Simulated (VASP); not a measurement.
# LaSi3Ir: cell size against the level of theory, part 3 of 3

How close do the usual functionals, with and without dispersion, come to the cell of LaSi3Ir? The start is a cell from a database of measured crystal structures.

VASP 6.6.1, plane waves and PAW; the level of theory is named at each step.

Still holding for the runs below: The k-mesh is coarse for a metal.

So far. Step 3 (Relaxation with PBEsol): It ends at 17.77 Å³/atom, -1.2 % from the start, with -0.02 GPa left. The conventional cell has a = 4.254 and c = 9.822 Å. Step 4 (Relaxation with r2SCAN): It ends at 18.13 Å³/atom, +0.8 % from the start, with 0.01 GPa left. The conventional cell has a = 4.284 and c = 9.883 Å.

## Step 5: Relaxation with r2SCAN + rVV10

This step: r2SCAN with rVV10; plane waves and PAW (La, Si, Ir) (VASP 6.6.1).

LUSE_VDW switches on a nonlocal correlation term for dispersion.

INCAR

```
SYSTEM = LaSi3Ir
PREC = Accurate
ENCUT = 520
EDIFF = 1E-06
NELM = 100
ISMEAR = -1
SIGMA = 0.05
LREAL = .FALSE.
ALGO = Normal
METAGGA = R2SCAN
LUSE_VDW = .TRUE.
IVDW_NL = 2
BPARAM = 11.95
CPARAM = 0.0093
LASPH = .TRUE.
NBANDS = 22
LORBIT = 11
LWAVE = .FALSE.
LCHARG = .FALSE.
KPAR = 4
IBRION = 2
NSW = 60
ISIF = 3
EDIFFG = -0.01
```

POSCAR

```
LaSi3Ir
1.0
   -2.1390000000      2.1390000000      4.9150000000
    2.1390000000     -2.1390000000      4.9150000000
    2.1390000000      2.1390000000     -4.9150000000
La Si Ir
1 3 1
Direct
    0.0000000000      0.0000000000      0.0000000000
    0.7615000000      0.2615000000      0.5000000000
    0.2615000000      0.7615000000      0.5000000000
    0.4112000000      0.4112000000      0.0000000000
    0.6553000000      0.6553000000      0.0000000000
```

KPOINTS

```
Automatic mesh
0
Gamma
6 6 6
0 0 0
```

The projector-augmented-wave data sets are La, Si and Ir (PBE family, release 64).

Launch:

```sh
$ mpirun -np 4 vasp_std
```

The log of the run:

```text
[banner, memory and clock lines left out]
running    4 mpi-ranks, on    1 nodes
[...]
|                                                                             |
|               ----> ADVICE to this user running VASP <----                  |
|                                                                             |
|     You have switched on vdW-DFT.                                           |
|     This routine was written and supplied by Jiri Klimes. We recommend      |
|     that you carefully read and cite the following publications:            |
|       J. Klimes, D.R. Bowler, A. Michelides                                 |
|          J. Phys.: Cond Matt. 22 022201 (2010)                              |
|       J. Klimes, D.R. Bowler, A. Michelides                                 |
|          Phys. Rev. B. 83, 195131 (2011)                                    |
|     and references therein.                                                 |
|                                                                             |

[...]
DAV:  16    -0.112450720015E+03    0.22852E-06   -0.40921E-06  1832   0.188E-02
Total rVV10 correction in eV:      0.4735469    39.7816860
Total rVV10 correction in eV:      0.4735469    39.7816860
Total rVV10 correction in eV:      0.4735469    39.7816860
Total rVV10 correction in eV:      0.4735469    39.7816860
Total rVV10 correction in eV:      0.4735449    39.7816863
Total rVV10 correction in eV:      0.4735449    39.7816863
Total rVV10 correction in eV:      0.4735449    39.7816863
Total rVV10 correction in eV:      0.4735449    39.7816863
   1 F= -.11245072E+03 E0= -.11244339E+03  d E =-.112451E+03
[... from here on, the cycles between the ionic steps are left out ...]
   2 F= -.11245426E+03 E0= -.11244704E+03  d E =-.354138E-02
   3 F= -.11245512E+03 E0= -.11244786E+03  d E =-.440057E-02
   4 F= -.11245594E+03 E0= -.11244884E+03  d E =-.819565E-03
   5 F= -.11245604E+03 E0= -.11244890E+03  d E =-.917999E-03
   6 F= -.11245636E+03 E0= -.11244923E+03  d E =-.317832E-03
   7 F= -.11245639E+03 E0= -.11244926E+03  d E =-.351079E-03
   8 F= -.11245639E+03 E0= -.11244926E+03  d E =-.352665E-03
   9 F= -.11245645E+03 E0= -.11244931E+03  d E =-.573808E-04
  10 F= -.11245647E+03 E0= -.11244932E+03  d E =-.773886E-04
[...]
reached required accuracy - stopping structural energy minimisation
```

Run time: 28 min. Hardware: 4 MPI ranks of AMD EPYC 7R43, shared host; peak memory 3 GiB; 1.8 h of CPU time.

Parts of OUTCAR (step 5):

```text
  Total       -0.0037764     -0.0037764     -0.0146952      0.0000000      0.0000000      0.0000000
  in kB       -0.0671159     -0.0671159     -0.2611676      0.0000000      0.0000000      0.0000000
  external PRESSURE =      -0.1317998 kB  Pullay stress =       0.0000000 kB

 POSITION                                       TOTAL-FORCE (eV/Angst)
 -----------------------------------------------------------------------------------
      0.00000      0.00000      9.85292        -0.000000     -0.000000     -0.000660
      0.00000      2.13772      2.58562        -0.000000      0.000000     -0.005635
      2.13772      0.00000      2.58562         0.000000     -0.000000     -0.005635
      0.00000      0.00000      4.06983        -0.000000     -0.000000      0.006122
      0.00000      0.00000      6.44771        -0.000000     -0.000000      0.005809
 -----------------------------------------------------------------------------------
    total drift:                               -0.000005     -0.000005      0.007898

  FREE ENERGIE OF THE ION-ELECTRON SYSTEM (eV)
  ---------------------------------------------------
  free  energy   TOTEN  =      -112.4564686340 eV

  energy  without entropy=     -112.4421614969  energy(sigma->0) =     -112.44931507

[... 2 parts as in an earlier step ...]

[... 2 further parts left out ...]
[key lines of the parts left out:]
E-fermi :   9.6185
```

Step by step:

| step | energy less that of the first step (eV) | largest force (eV/Å) | pressure (GPa) | volume (Å³) |
| --- | --- | --- | --- | --- |
| 1 | 0.0000 | 0.3788 | 0.46 | 89.95 |
| 2 | -0.0035 | 0.0973 | -0.80 | 90.63 |
| 3 | -0.0044 | 0.0746 | -0.43 | 90.42 |
| 4 | -0.0052 | 0.0543 | 0.25 | 89.96 |
| 5 | -0.0053 | 0.0345 | 0.11 | 90.07 |
| 6 | -0.0056 | 0.0257 | 0.05 | 90.10 |
| 7 | -0.0057 | 0.0229 | 0.01 | 90.11 |
| 8 | -0.0057 | 0.0264 | 0.02 | 90.11 |
| 9 | -0.0057 | 0.0100 | 0.00 | 90.13 |
| 10 | -0.0057 | 0.0061 | -0.01 | 90.15 |

| conventional cell, symmetrised | before | after | change |
| --- | --- | --- | --- |
| a (Å) | 4.278 | 4.275 | -0.1 % |
| b (Å) | 4.278 | 4.275 | -0.1 % |
| c (Å) | 9.830 | 9.864 | +0.3 % |
| volume (Å³/atom) | 17.99 | 18.03 | +0.2 % |

The atoms that moved most (Å, as changes of fractional coordinates times the final cell):

| atom | dx | dy | dz | length |
| --- | --- | --- | --- | --- |
| Ir5 | 0.000 | 0.000 | -0.016 | 0.016 |
| Si4 | 0.000 | 0.000 | 0.014 | 0.014 |
| La1 | 0.000 | 0.000 | -0.011 | 0.011 |
| Si2 | 0.000 | 0.000 | 0.006 | 0.006 |
| Si3 | 0.000 | 0.000 | 0.006 | 0.006 |

Final coordinates:

```
La Si Ir
1.0
    -2.13772    2.13772    4.93178
     2.13772   -2.13772    4.93178
     2.13772    2.13772   -4.93178
La Si Ir
1 3 1
Direct
  0.99892 0.99892 0.00000
  0.76214 0.26214 0.50000
  0.26214 0.76214 0.50000
  0.41261 0.41261 0.00000
  0.65369 0.65369 0.00000
```

It ends at 18.03 Å³/atom, +0.2 % from the start, with -0.01 GPa left. The conventional cell has a = 4.275 and c = 9.864 Å. Against plain r2SCAN, the dispersion term moves a by -0.2 % and c by -0.2 %.

## Step 6: Relaxation with SCAN

This step: SCAN; plane waves and PAW (La, Si, Ir) (VASP 6.6.1).

SCAN adds the kinetic-energy density; it is numerically more delicate than r2SCAN.

INCAR, as its differences from that of step 5:

```diff
@@ -9,7 +9,3 @@
 ALGO = Normal
-METAGGA = R2SCAN
-LUSE_VDW = .TRUE.
-IVDW_NL = 2
-BPARAM = 11.95
-CPARAM = 0.0093
+METAGGA = SCAN
 LASPH = .TRUE.
```

POSCAR is that of step 5.

KPOINTS is that of step 5.

Launch:

```sh
$ mpirun -np 4 vasp_std
```

The log of the run:

```text
[... set-up lines as in an earlier step ...]
 entering main loop
       N       E                     dE             d eps       ncg     rms          rms(c)
DAV:   1     0.133061106853E+03    0.13306E+03   -0.12640E+04  1328   0.189E+03
DAV:   2    -0.994980904577E+02   -0.23256E+03   -0.20363E+03  1576   0.319E+02
DAV:   3    -0.151056266341E+03   -0.51558E+02   -0.48252E+02  1946   0.141E+02
DAV:   4    -0.154041089189E+03   -0.29848E+01   -0.28051E+01  2338   0.387E+01
[...]
DAV:  14    -0.149070816837E+03    0.25771E-05   -0.12468E-04  2000   0.114E-01    0.370E-02
DAV:  15    -0.149070817973E+03   -0.11367E-05   -0.47044E-05  2170   0.636E-02    0.113E-02
DAV:  16    -0.149070818583E+03   -0.60979E-06   -0.60841E-06  1976   0.214E-02
   1 F= -.14907082E+03 E0= -.14906372E+03  d E =-.149071E+03
[... from here on, the cycles between the ionic steps are left out ...]
   2 F= -.14907025E+03 E0= -.14906359E+03  d E =0.565590E-03
   3 F= -.14907809E+03 E0= -.14907119E+03  d E =-.727122E-02
   4 F= -.14907934E+03 E0= -.14907252E+03  d E =-.125508E-02
   5 F= -.14907935E+03 E0= -.14907253E+03  d E =-.126432E-02
   6 F= -.14907960E+03 E0= -.14907280E+03  d E =-.241976E-03
   7 F= -.14907960E+03 E0= -.14907281E+03  d E =-.248562E-03
   8 F= -.14907963E+03 E0= -.14907282E+03  d E =-.230067E-04
   9 F= -.14907964E+03 E0= -.14907282E+03  d E =-.399564E-04
[...]
reached required accuracy - stopping structural energy minimisation
```

Wall time 17 min (4 MPI ranks); peak memory 1.7 GiB.

Parts of OUTCAR (step 6):

```text
  Total       -0.0072053     -0.0072053     -0.0034511      0.0000000     -0.0000000      0.0000000
  in kB       -0.1297408     -0.1297408     -0.0621415      0.0000000     -0.0000000      0.0000000
  external PRESSURE =      -0.1072077 kB  Pullay stress =       0.0000000 kB

 POSITION                                       TOTAL-FORCE (eV/Angst)
 -----------------------------------------------------------------------------------
      0.00000      0.00000      9.81439        -0.000000     -0.000000      0.002233
      0.00000      2.12860      2.56988         0.000000      0.000000     -0.002581
      2.12860      0.00000      2.56988         0.000000      0.000000     -0.002581
      0.00000      0.00000      4.05204        -0.000000     -0.000000      0.003725
      0.00000      0.00000      6.42021         0.000000      0.000000     -0.000796
 -----------------------------------------------------------------------------------
    total drift:                                0.000026      0.000026      0.004087

  FREE ENERGIE OF THE ION-ELECTRON SYSTEM (eV)
  ---------------------------------------------------
  free  energy   TOTEN  =      -149.0796426342 eV

  energy  without entropy=     -149.0659938468  energy(sigma->0) =     -149.07281824

[... 2 parts as in an earlier step ...]

[... 2 further parts left out ...]
[key lines of the parts left out:]
E-fermi :   9.7098
```

It ends at 17.80 Å³/atom, -1.1 % from the start, with -0.01 GPa left. The conventional cell has a = 4.257 and c = 9.819 Å.

## Step 7: The cells as a table

This step: relaxed cells at several levels; plane waves and PAW (VASP 6.6.1).

No new run; the numbers come from the runs before.

Lengths are those of the conventional cell; cost is the wall time of each run, as given at its step, times its ranks, without the set-up around it. Results by level, by row:

| level | volume (Å³/atom) | change from the start (%) | a (Å) | c (Å) | cost (core minutes) |
| --- | --- | --- | --- | --- | --- |
| LDA | 17.58 | -2.3 | 4.239 | 9.779 | 15.9 |
| PBEsol | 17.77 | -1.2 | 4.254 | 9.822 | 15.1 |
| r2SCAN | 18.13 | 0.8 | 4.284 | 9.883 | 110 |
| r2SCAN + rVV10 | 18.03 | 0.2 | 4.275 | 9.864 | 112 |
| SCAN | 17.8 | -1.1 | 4.257 | 9.819 | 69.9 |

## Step 8: Outcome

* volume, LDA: 17.58 Å³/atom
* volume, PBEsol: 17.77 Å³/atom
* volume, r2SCAN: 18.13 Å³/atom
* volume, r2SCAN + rVV10: 18.03 Å³/atom
* volume, SCAN: 17.80 Å³/atom

**Reading.** For LaSi3Ir the levels give volumes between 17.58 Å³/atom (LDA) and 18.13 Å³/atom (r2SCAN), a spread of 3.2 %, while the cost of the finished runs spans a factor of 7.4. Within 1 % of experiment on every length: LDA, PBEsol, r2SCAN, r2SCAN + rVV10 and SCAN. The nearest, r2SCAN + rVV10, took 7.4 times the core time of PBEsol and lowers the largest miss from 0.57 to 0.33 %. Thermal and zero-point expansion, often some tenths of a per cent in length, bear on this order: with the measured lengths lowered by an assumed 0.4 % the nearest becomes SCAN. The costs hold the number of ionic steps as well as the price of the functional. Adding rVV10 to r2SCAN changes the volume by -0.6 % (a by -0.2 % and c by -0.2 %). Within 0.02 Å all end in space group I4mm; the runs can't lower the symmetry of the start. The k-sampling is coarse for a metal, so the Fermi level, pressures and the shape of the cell carry errors. Spin-orbit coupling is left out. Each is a single relaxation on the plane waves of the start cell, so larger changes of volume carry a basis-set error that was not tested here.

Computed beside measured:

```
              quantity  measured             LDA          PBEsol          r2SCAN  r2SCAN + rVV10            SCAN
lattice constant a (Å)    4.2784  4.239 (-0.9 %)  4.254 (-0.6 %)  4.284 (+0.1 %)  4.275 (-0.1 %)  4.257 (-0.5 %)
lattice constant c (Å)    9.8308  9.779 (-0.5 %)  9.822 (-0.1 %)  9.883 (+0.5 %)  9.864 (+0.3 %)  9.819 (-0.1 %)
```

Measured values from arxiv:1407.6680 (2014).

**Verdict.** For the lattice constant a, of the levels listed nearest comes r2SCAN + rVV10 (-0.1 %, good agreement) and farthest LDA (-0.9 %, fair agreement). For the lattice constant c, of the levels listed nearest comes PBEsol (-0.1 %, good agreement) and farthest r2SCAN (+0.5 %, good agreement). The grades are ours: good and fair within 0.7 and 1.5 % for the lattice constant a and 0.8 and 2 % for the lattice constant c. For lattice constants the calculation has a static lattice, without zero-point motion or thermal expansion (measured at up to 300 K).

[Lines on the potential files, build, host, timing and source positions are cut from VASP's logs without a mark.]

[Logs are printed without paths, hosts, clocks, repeated set-up lines and the standing remarks that a program may print on its own settings, such as how far it seeks lower states.]

[Hosts, paths, dates, database ids (printed as entryN), source tags and the programs' standing remarks are cut or masked in the printed files.]

[A measured line is paired with the nearest computed mode of its activity, which favours agreement.]

[In band tables of VASP the shares of atoms and orbitals are scaled to a sum of 1 inside the atoms' spheres.]
